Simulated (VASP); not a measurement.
# TiRh (P4/mmm) in VASP: notebook

TiRh is run at these levels: r2SCAN; tasks: single point.

Program: VASP 6.6.1. These are calculated values, not measurements. Logs are shortened: lines on timing, memory, paths and dates and some standing lists are left out, and cuts for length are marked.

## 1. The cell of the first run

It takes space group P4/mmm (No. 123, tetragonal). The conventional cell has a = 2.988 Å, b = 2.988 Å, c = 3.518 Å, α = 90.00°, β = 90.00°, γ = 90.00°. Within 3.6 Å of Ti (site symmetry 4/mmm) lie 8 Rh at 2.75 Å and 6 Ti at 2.99 to 3.52 Å. Within 3.6 Å of Rh (site symmetry 4/mmm) lie 8 Ti at 2.75 Å and 6 Rh at 2.99 to 3.52 Å.

## 2. Single point, r2SCAN (strain +0.000 along x and y, +0.050 along z)

Contents of POSCAR:

```
TiRh
1.0
    2.9880000000      0.0000000000      0.0000000000
    0.0000000000      2.9880000000      0.0000000000
    0.0000000000      0.0000000000      3.5175000000
Ti Rh
1 1
Direct
    0.5000000000      0.5000000000      0.5000000000
    0.0000000000      0.0000000000      0.0000000000
```

Contents of INCAR.step1:

```
PREC     = Accurate       # precision mode
ENCUT    = 520            # plane-wave cutoff, eV
ISMEAR   = 0              # smearing method
SIGMA    = 0.15           # smearing width, eV
LREAL    = False          # projectors in reciprocal space
LASPH    = True           # aspherical terms in the spheres
NELM     = 100            # most SCF steps
NBANDS   = 20             # bands
GGA      = PE             # functional
ALGO     = Normal         # electronic algorithm
EDIFF    = 1E-4           # SCF threshold, eV
LWAVE    = True           # write WAVECAR
LCHARG   = False          # write CHGCAR
```

Contents of INCAR.step2:

```
PREC     = Accurate       # precision mode
ENCUT    = 520            # plane-wave cutoff, eV
EDIFF    = 1E-7           # SCF threshold, eV
ISMEAR   = 0              # smearing method
SIGMA    = 0.15           # smearing width, eV
LREAL    = False          # projectors in reciprocal space
LASPH    = True           # aspherical terms in the spheres
NELM     = 100            # most SCF steps
ALGO     = Normal         # electronic algorithm
ISIF     = 2              # what is computed and relaxed
LWAVE    = False          # write WAVECAR
LCHARG   = False          # write CHGCAR
METAGGA  = R2SCAN         # meta-GGA
LMIXTAU  = True         
NBANDS   = 20             # bands
ISTART   = 1
```

Contents of KPOINTS:

```
regular mesh
0
Gamma
  16 16 14
```

Potentials or basis: VASP PAW PBE potentials, release 64 (Ti_sv, Rh_pv).

On the command line:

```
$ cat potpaw_PBE.64/Ti_sv/POTCAR potpaw_PBE.64/Rh_pv/POTCAR > POTCAR
$ cp INCAR.step1 INCAR
$ mpirun -np 1 vasp_std > vasp.out
$ cp INCAR.step2 INCAR
$ mpirun -np 1 vasp_std > vasp.out
```

OUTCAR:

```text
PREC = Accurate
   ENCUT = 520
   EDIFF = 1E-7
   ISMEAR = 0
   LREAL = False
   LASPH = True
   NELM = 100
   ISIF = 2
   METAGGA = R2SCAN
   ISTART = 1

 ion  position               nearest neighbor table
   1  0.500  0.500  0.500-   2 2.75   2 2.75   2 2.75   2 2.75   2 2.75   2 2.75   2 2.75   2 2.75

   2  0.000  0.000  0.000-   1 2.75   1 2.75   1 2.75   1 2.75   1 2.75   1 2.75   1 2.75   1 2.75

  LATTYP: Found a simple tetragonal cell.
 ALAT       =     2.9880000000
 C/A-ratio  =     1.1772088353

  Lattice vectors:

 A1 = (   2.9880000000,   0.0000000000,   0.0000000000)
 A2 = (   0.0000000000,   2.9880000000,   0.0000000000)
 A3 = (   0.0000000000,   0.0000000000,   3.5175000000)

Analysis of symmetry for initial positions (statically):
=====================================================================
 Subroutine PRICEL returns:
 Original cell was already a primitive cell.

 Routine SETGRP: Setting up the symmetry group for a
 simple tetragonal supercell.

 Subroutine GETGRP returns: Found 16 space group operations
 (whereof 16 operations were pure point group operations)
 out of a pool of 16 trial point group operations.

The static configuration has the point symmetry D_4h.

Analysis of symmetry for dynamics (positions and initial velocities):
=====================================================================
 Subroutine PRICEL returns:
 Original cell was already a primitive cell.

 Routine SETGRP: Setting up the symmetry group for a
 simple tetragonal supercell.

 Subroutine GETGRP returns: Found 16 space group operations
 (whereof 16 operations were pure point group operations)
 out of a pool of 16 trial point group operations.

The dynamic configuration has the point symmetry D_4h.

 Subroutine INISYM returns: Found 16 space group operations
 (whereof 16 operations are pure point group operations),
 and found     1 'primitive' translations

----------------------------------------------------------------------------------------

                                     Primitive cell

  volume of cell :      31.4047

  direct lattice vectors                    reciprocal lattice vectors
     2.988000000  0.000000000  0.000000000     0.334672021  0.000000000  0.000000000
     0.000000000  2.988000000  0.000000000     0.000000000  0.334672021  0.000000000
     0.000000000  0.000000000  3.517500000     0.000000000  0.000000000  0.284292822

  length of vectors
     2.988000000  2.988000000  3.517500000     0.334672021  0.334672021  0.284292822

  position of ions in fractional coordinates (direct lattice)
     0.500000000  0.500000000  0.500000000
     0.000000000  0.000000000  0.000000000

  ion indices of the primitive-cell ions
   primitive index   ion index
                 1           1
                 2           2

----------------------------------------------------------------------------------------

 KPOINTS: regular mesh

Automatic generation of k-mesh.
 Grid dimensions read from file:
 generate k-points for:   16   16   14

 Generating k-lattice:

  Cartesian coordinates                     Fractional coordinates (reciprocal lattice)
     0.020917001  0.000000000  0.000000000     0.062500000  0.000000000  0.000000000
     0.000000000  0.020917001  0.000000000     0.000000000  0.062500000  0.000000000
     0.000000000  0.000000000  0.020306630     0.000000000  0.000000000  0.071428571

  Length of vectors
     0.020917001  0.020917001  0.020306630

  Shift w.r.t. Gamma in fractional coordinates (k-lattice)
     0.000000000  0.000000000  0.000000000

 Subroutine IBZKPT returns following result:
 ===========================================

 Found    360 irreducible k-points:

 Following reciprocal coordinates:
            Coordinates               Weight
  0.000000  0.000000  0.000000      1.000000
  0.062500  0.000000  0.000000      4.000000
  0.125000  0.000000  0.000000      4.000000
  0.187500  0.000000  0.000000      4.000000
  0.250000  0.000000  0.000000      4.000000
  0.312500  0.000000  0.000000      4.000000
[... 16 lines left out ...]
  0.437500  0.125000  0.000000      8.000000
  0.500000  0.125000  0.000000      4.000000
 [... further k-points ...]
   k-points           NKPTS =    360   k-points in BZ     NKDIM =    360   number of bands    NBANDS=     20
   number of dos      NEDOS =    301   number of ions     NIONS =      2
   total plane-waves  NPLWV =  16128
   dimension x,y,z NGX =    24 NGY =   24 NGZ =   28
   dimension x,y,z NGXF=    48 NGYF=   48 NGZF=   56
   ions per type =               1   1
   NGX,Y,Z   is equivalent  to a cutoff of  13.35, 13.35, 13.23 a.u.
   NGXF,Y,Z  is equivalent  to a cutoff of  26.71, 26.71, 26.47 a.u.
 SYSTEM =  unknown system
   PREC   = accura    normal or accurate (medium, high low for compatibility)
   ISTART =      1    job   : 0-new  1-cont  2-samecut
   ICHARG =      0    charge: 1-file 2-atom 10-const
   ISPIN  =      1    spin polarized calculation?
   LNONCOLLINEAR =      F non collinear calculations
   LSORBIT =      F    spin-orbit coupling
   LASPH  =      T    aspherical Exc in radial PAW
   ENCUT  =  520.0 eV  38.22 Ry    6.18 a.u.   5.56  5.56  6.54*2*pi/ulx,y,z
   NELM   =    100;   NELMIN=  2; NELMDL=  0     # of ELM steps
   EDIFF  = 0.1E-06   stopping-criterion for ELM
   LREAL  =      F    real-space projection
   EDIFFG = 0.1E-05   stopping-criterion for IOM
   NSW    =      0    number of steps for IOM
   IBRION =     -1    ionic relax: 0-MD 1-quasi-New 2-CG
   NFREE  =      0    steps in history (QN), initial steepest desc. (CG)
   ISIF   =      2    stress and relaxation
   ISYM   =      2    0-nonsym 1-usesym 2-fastsym
   POTIM  = 0.5000    time-step for ionic-motion
   TEBEG  =    0.0;   TEEND  =   0.0 temperature during run
   PSTRESS=    0.0 pullay stress
   NELECT =      27.0000    total number of electrons
   NUPDOWN=      -1.0000    fix difference up-down
   EMIN   =  10.00;   EMAX   =-10.00  energy-range for DOS
   EFERMI =   0.00;   METHOD = LEGACY
   ISMEAR =     0;   SIGMA  =   0.15  broadening in eV -4-tet -1-fermi 0-gaus
   EFERMI_NEDOS =   21; number of points for ismear=-14 and -15
   IALGO  =     38    algorithm
   IMIX   =      4    mixing-type and parameters
     AMIX     =   0.40;   BMIX     =  1.00
     AMIX_MAG =   1.60;   BMIX_MAG =  1.00
  volume/ion in A,a.u.               =      15.70       105.96
  Fermi-wavevector in a.u.,A,eV,Ry     =   1.556674  2.941687 32.970097  2.423234
  Thomas-Fermi vector in A             =   2.660435
   LORBIT       =      0    0 simple, 1 ext, 2 COOP (PROOUT), +10 PAW based schemes
   METAGGA = R2SCAN    functional components
   LHFCALC =     F    Hartree Fock is set to
   AEXX    =    0.0000 exact exchange contribution
   IVDW    =     0    specifies the selected vdW correction
   LEPSILON=     F    determine dielectric tensor
   LRPA    =     F    only Hartree local field effects (RPA)
 non-spin polarized calculation
 Gauss-broadening in eV      SIGMA  =   0.15
  energy-cutoff  :      520.00
  volume of cell :       31.40
 maximum number of plane-waves:       867
 NGX is ok and might be reduce to    24
   NGX = 11   NGY = 11   NGZ = 13

 number of electron      26.9999989 magnetization

 Free energy of the ion-electron system (eV)
  ---------------------------------------------------
  ext. energy  EPLUGINS =         0.00000000
  ---------------------------------------------------
  free energy    TOTEN  =       -38.63063865 eV

  energy without entropy =      -38.60362394  energy(sigma->0) =      -38.61713129

 E-fermi :   9.9188     XC(G=0): -13.6503

 val. band max:        9.9185136165   @ k =   0.4375   0.0625   0.0000
 cond. band min:       9.9189533039   @ k =   0.4375   0.0000   0.2857
 fundamental gap:      0.0004396874
 Fermi energy:         9.9188439115

 k-point     1 :       0.0000    0.0000    0.0000
  band No.  band energies     occupation
      1     -50.0133      2.00000
      2     -38.1171      2.00000
      3     -38.0724      2.00000
      4     -38.0724      2.00000
      5     -25.1500      2.00000
      6     -25.0429      2.00000
[... 12 lines left out ...]
     19      15.5993      0.00000
     20      20.5373      0.00000

 k-point     2 :       0.0625    0.0000    0.0000
  band No.  band energies     occupation
      1     -50.0122      2.00000
      2     -38.1164      2.00000
      3     -38.0778      2.00000
      4     -38.0719      2.00000
      5     -25.1495      2.00000
      6     -25.0542      2.00000
[... 12 lines left out ...]
     19      15.9495      0.00000
     20      20.1291      0.00000

 k-point     3 :       0.1250    0.0000    0.0000
  band No.  band energies     occupation
      1     -50.0091      2.00000
      2     -38.1145      2.00000
      3     -38.0931      2.00000
      4     -38.0704      2.00000
      5     -25.1479      2.00000
      6     -25.0863      2.00000
[... 12 lines left out ...]
     19      16.7843      0.00000
     20      19.1252      0.00000

 k-point     4 :       0.1875    0.0000    0.0000
  band No.  band energies     occupation
      1     -50.0045      2.00000
      2     -38.1160      2.00000
      3     -38.1117      2.00000
      4     -38.0682      2.00000
      5     -25.1456      2.00000
      6     -25.1340      2.00000
[... 12 lines left out ...]
     19      17.8540      0.00000
     20      17.8720      0.00000

 k-point     5 :       0.2500    0.0000    0.0000
  band No.  band energies     occupation
      1     -49.9991      2.00000
      2     -38.1429      2.00000
      3     -38.1084      2.00000
      4     -38.0656      2.00000
      5     -25.1899      2.00000
      6     -25.1427      2.00000
[... 12 lines left out ...]
     19      16.5920      0.00000
     20      19.0503      0.00000
[... 353 lines left out ...]
      6     -25.1359      2.00000
[... 12 lines left out ...]
     19      15.7895      0.00000
     20      20.5915      0.00000

 k-point    22 :       0.3750    0.1250    0.0000
  band No.  band energies     occupation
      1     -49.9844      2.00000
      2     -38.1911      2.00000
      3     -38.1001      2.00000
      4     -38.0822      2.00000
      5     -25.2854      2.00000
      6     -25.1331      2.00000
[... 12 lines left out ...]
     19      14.7361      0.00000
     20      21.8198      0.00000

 k-point    23 :       0.4375    0.1250    0.0000
  band No.  band energies     occupation
      1     -49.9813      2.00000
      2     -38.2062      2.00000
      3     -38.0983      2.00000
      4     -38.0808      2.00000
      5     -25.3160      2.00000
      6     -25.1312      2.00000
[... 12 lines left out ...]
     19      14.0333      0.00000
     20      23.0520      0.00000

 k-point    24 :       0.5000    0.1250    0.0000
  band No.  band energies     occupation
      1     -49.9802      2.00000
      2     -38.2116      2.00000
      3     -38.0976      2.00000
      4     -38.0803      2.00000
      5     -25.3267      2.00000
      6     -25.1305      2.00000
[... 12 lines left out ...]
     19      13.7928      0.00000
     20      23.8803      0.00000

 [... further k-points ...]

------------------------ aborting loop because EDIFF is reached ----------------------------------------

  FORCE on cell =-STRESS in cart. coord.  units (eV):
  Direction    XX          YY          ZZ          XY          YZ          ZX
  --------------------------------------------------------------------------------------
  -------------------------------------------------------------------------------------
  Total       -1.9851706     -1.9851706     -2.4499052      0.0000000      0.0000000     -0.0000000
  in kB     -101.2775339   -101.2775339   -124.9869202      0.0000000      0.0000000     -0.0000000
  external PRESSURE =    -109.1806627 kB  Pullay stress =       0.0000000 kB

 VOLUME and BASIS-vectors are now :
 -----------------------------------------------------------------------------
  energy-cutoff  :      520.00
  volume of cell :       31.40
      direct lattice vectors                 reciprocal lattice vectors
     2.988000000  0.000000000  0.000000000     0.334672021  0.000000000  0.000000000
     0.000000000  2.988000000  0.000000000     0.000000000  0.334672021  0.000000000
     0.000000000  0.000000000  3.517500000     0.000000000  0.000000000  0.284292822

 POSITION                                       TOTAL-FORCE (eV/Angst)
 -----------------------------------------------------------------------------------
      1.49400      1.49400      1.75875         0.000000      0.000000      0.000000
      0.00000      0.00000      0.00000         0.000000      0.000000      0.000000
 -----------------------------------------------------------------------------------
    total drift:                                0.000000      0.000000     -0.000000

  FREE ENERGIE OF THE ION-ELECTRON SYSTEM (eV)
  ---------------------------------------------------
  free  energy   TOTEN  =       -38.6306386453 eV

  energy  without entropy=      -38.6036239369  energy(sigma->0) =      -38.61713129
```

Wall time 18 min (1 thread of Intel Xeon 8259CL, shared host); peak memory 0.34 GiB.

What came out:

| Quantity | Value |
| --- | --- |
| Free energy | -38.6306 eV |
| Pressure | -10.9 GPa |
| Band gap on the k mesh | zero (an odd number of electrons rules out a gap without spin polarisation) |

Stress tensor (GPa, compression positive):
```
-10.13   0.00   0.00
  0.00 -10.13   0.00
  0.00   0.00 -12.50
```

Caveat: the cell differs from its parent crystal (strain +0.000 along x and y, +0.050 along z); the cell stands under tension; the PAW data sets were made with another functional, which shifts forces and pressure a little.

## 3. Single point, r2SCAN (strain +0.025 along x and y, +0.000 along z)

Contents of POSCAR:

```
TiRh
1.0
    3.0627000000      0.0000000000      0.0000000000
    0.0000000000      3.0627000000      0.0000000000
    0.0000000000      0.0000000000      3.3500000000
Ti Rh
1 1
Direct
    0.5000000000      0.5000000000      0.5000000000
    0.0000000000      0.0000000000      0.0000000000
```

Contents of INCAR.step1:

```
PREC = Accurate
ENCUT = 520
ISMEAR = 0
SIGMA = 0.15
LREAL = F
LASPH = T
NELM = 100
NBANDS = 20
GGA = PE
ALGO = Normal
EDIFF = 1E-4
LWAVE = T
LCHARG = F
```

Contents of INCAR.step2:

```
PREC = Accurate
ENCUT = 520
EDIFF = 1E-6
ISMEAR = 0
SIGMA = 0.15
LREAL = F
LASPH = T
NELM = 100
ALGO = Normal
ISIF = 2
LWAVE = F
LCHARG = T
METAGGA = R2SCAN
LMIXTAU = T
LELF = T
LVHAR = T
NBANDS = 20
ISTART = 1
```

Contents of KPOINTS:

```
Automatic mesh
0
Gamma
  16 16 14
```

Potentials or basis: VASP PAW PBE potentials, release 64 (Ti_sv, Rh_pv).

On the command line:

```
$ cat potpaw_PBE.64/Ti_sv/POTCAR potpaw_PBE.64/Rh_pv/POTCAR > POTCAR
$ cp INCAR.step1 INCAR
$ mpirun -np 1 vasp_std > vasp.out
$ cp INCAR.step2 INCAR
$ mpirun -np 1 vasp_std > vasp.out
```

It took 14 min on 1 thread of Intel Xeon 8259CL, shared host; peak memory 0.34 GiB.

The run converged. Its results:

```yaml
Free_energy: -38.6243 eV
Pressure: -10.7 GPa
Band_gap_on_the_k_mesh: zero (an odd number of electrons rules out a gap without spin polarisation)
```

Stress tensor (GPa, compression positive):
```
-11.56   0.00   0.00
  0.00 -11.56   0.00
  0.00   0.00  -9.07
```

Levels at points of the mesh, in eV from the Fermi level:
| k point | band 10 | band 11 | band 12 | band 13 | band 14 | band 15 | band 16 | band 17 |
| --- | --- | --- | --- | --- | --- | --- | --- | --- |
| (0.00, 0.00, 0.00) | -5.04 | -2.48 | -2.48 | -1.97 | 0.44 | 1.15 | 2.38 | 2.43 |
| (0.50, 0.00, 0.00) | -3.43 | -3.05 | -2.58 | -1.79 | -0.87 | -0.12 | 0.54 | 0.91 |
| (0.50, 0.50, 0.00) | -4.05 | -4.05 | -0.56 | 0.47 | 1.02 | 1.02 | 1.77 | 2.60 |
| (0.00, 0.00, 0.50) | -3.92 | -2.43 | -2.43 | -1.56 | -1.16 | -0.38 | 0.63 | 0.63 |
| (0.50, 0.00, 0.50) | -3.39 | -3.27 | -1.21 | -0.03 | 0.36 | 0.37 | 0.87 | 2.37 |
| (0.50, 0.50, 0.50) | -4.00 | -1.98 | -1.65 | -1.65 | -1.00 | -0.53 | 2.27 | 2.63 |

Caveat: the cell differs from its parent crystal (strain +0.025 along x and y, +0.000 along z); the cell stands under tension; the PAW data sets were made with another functional, which shifts forces and pressure a little.

[end of part 1 of 2]
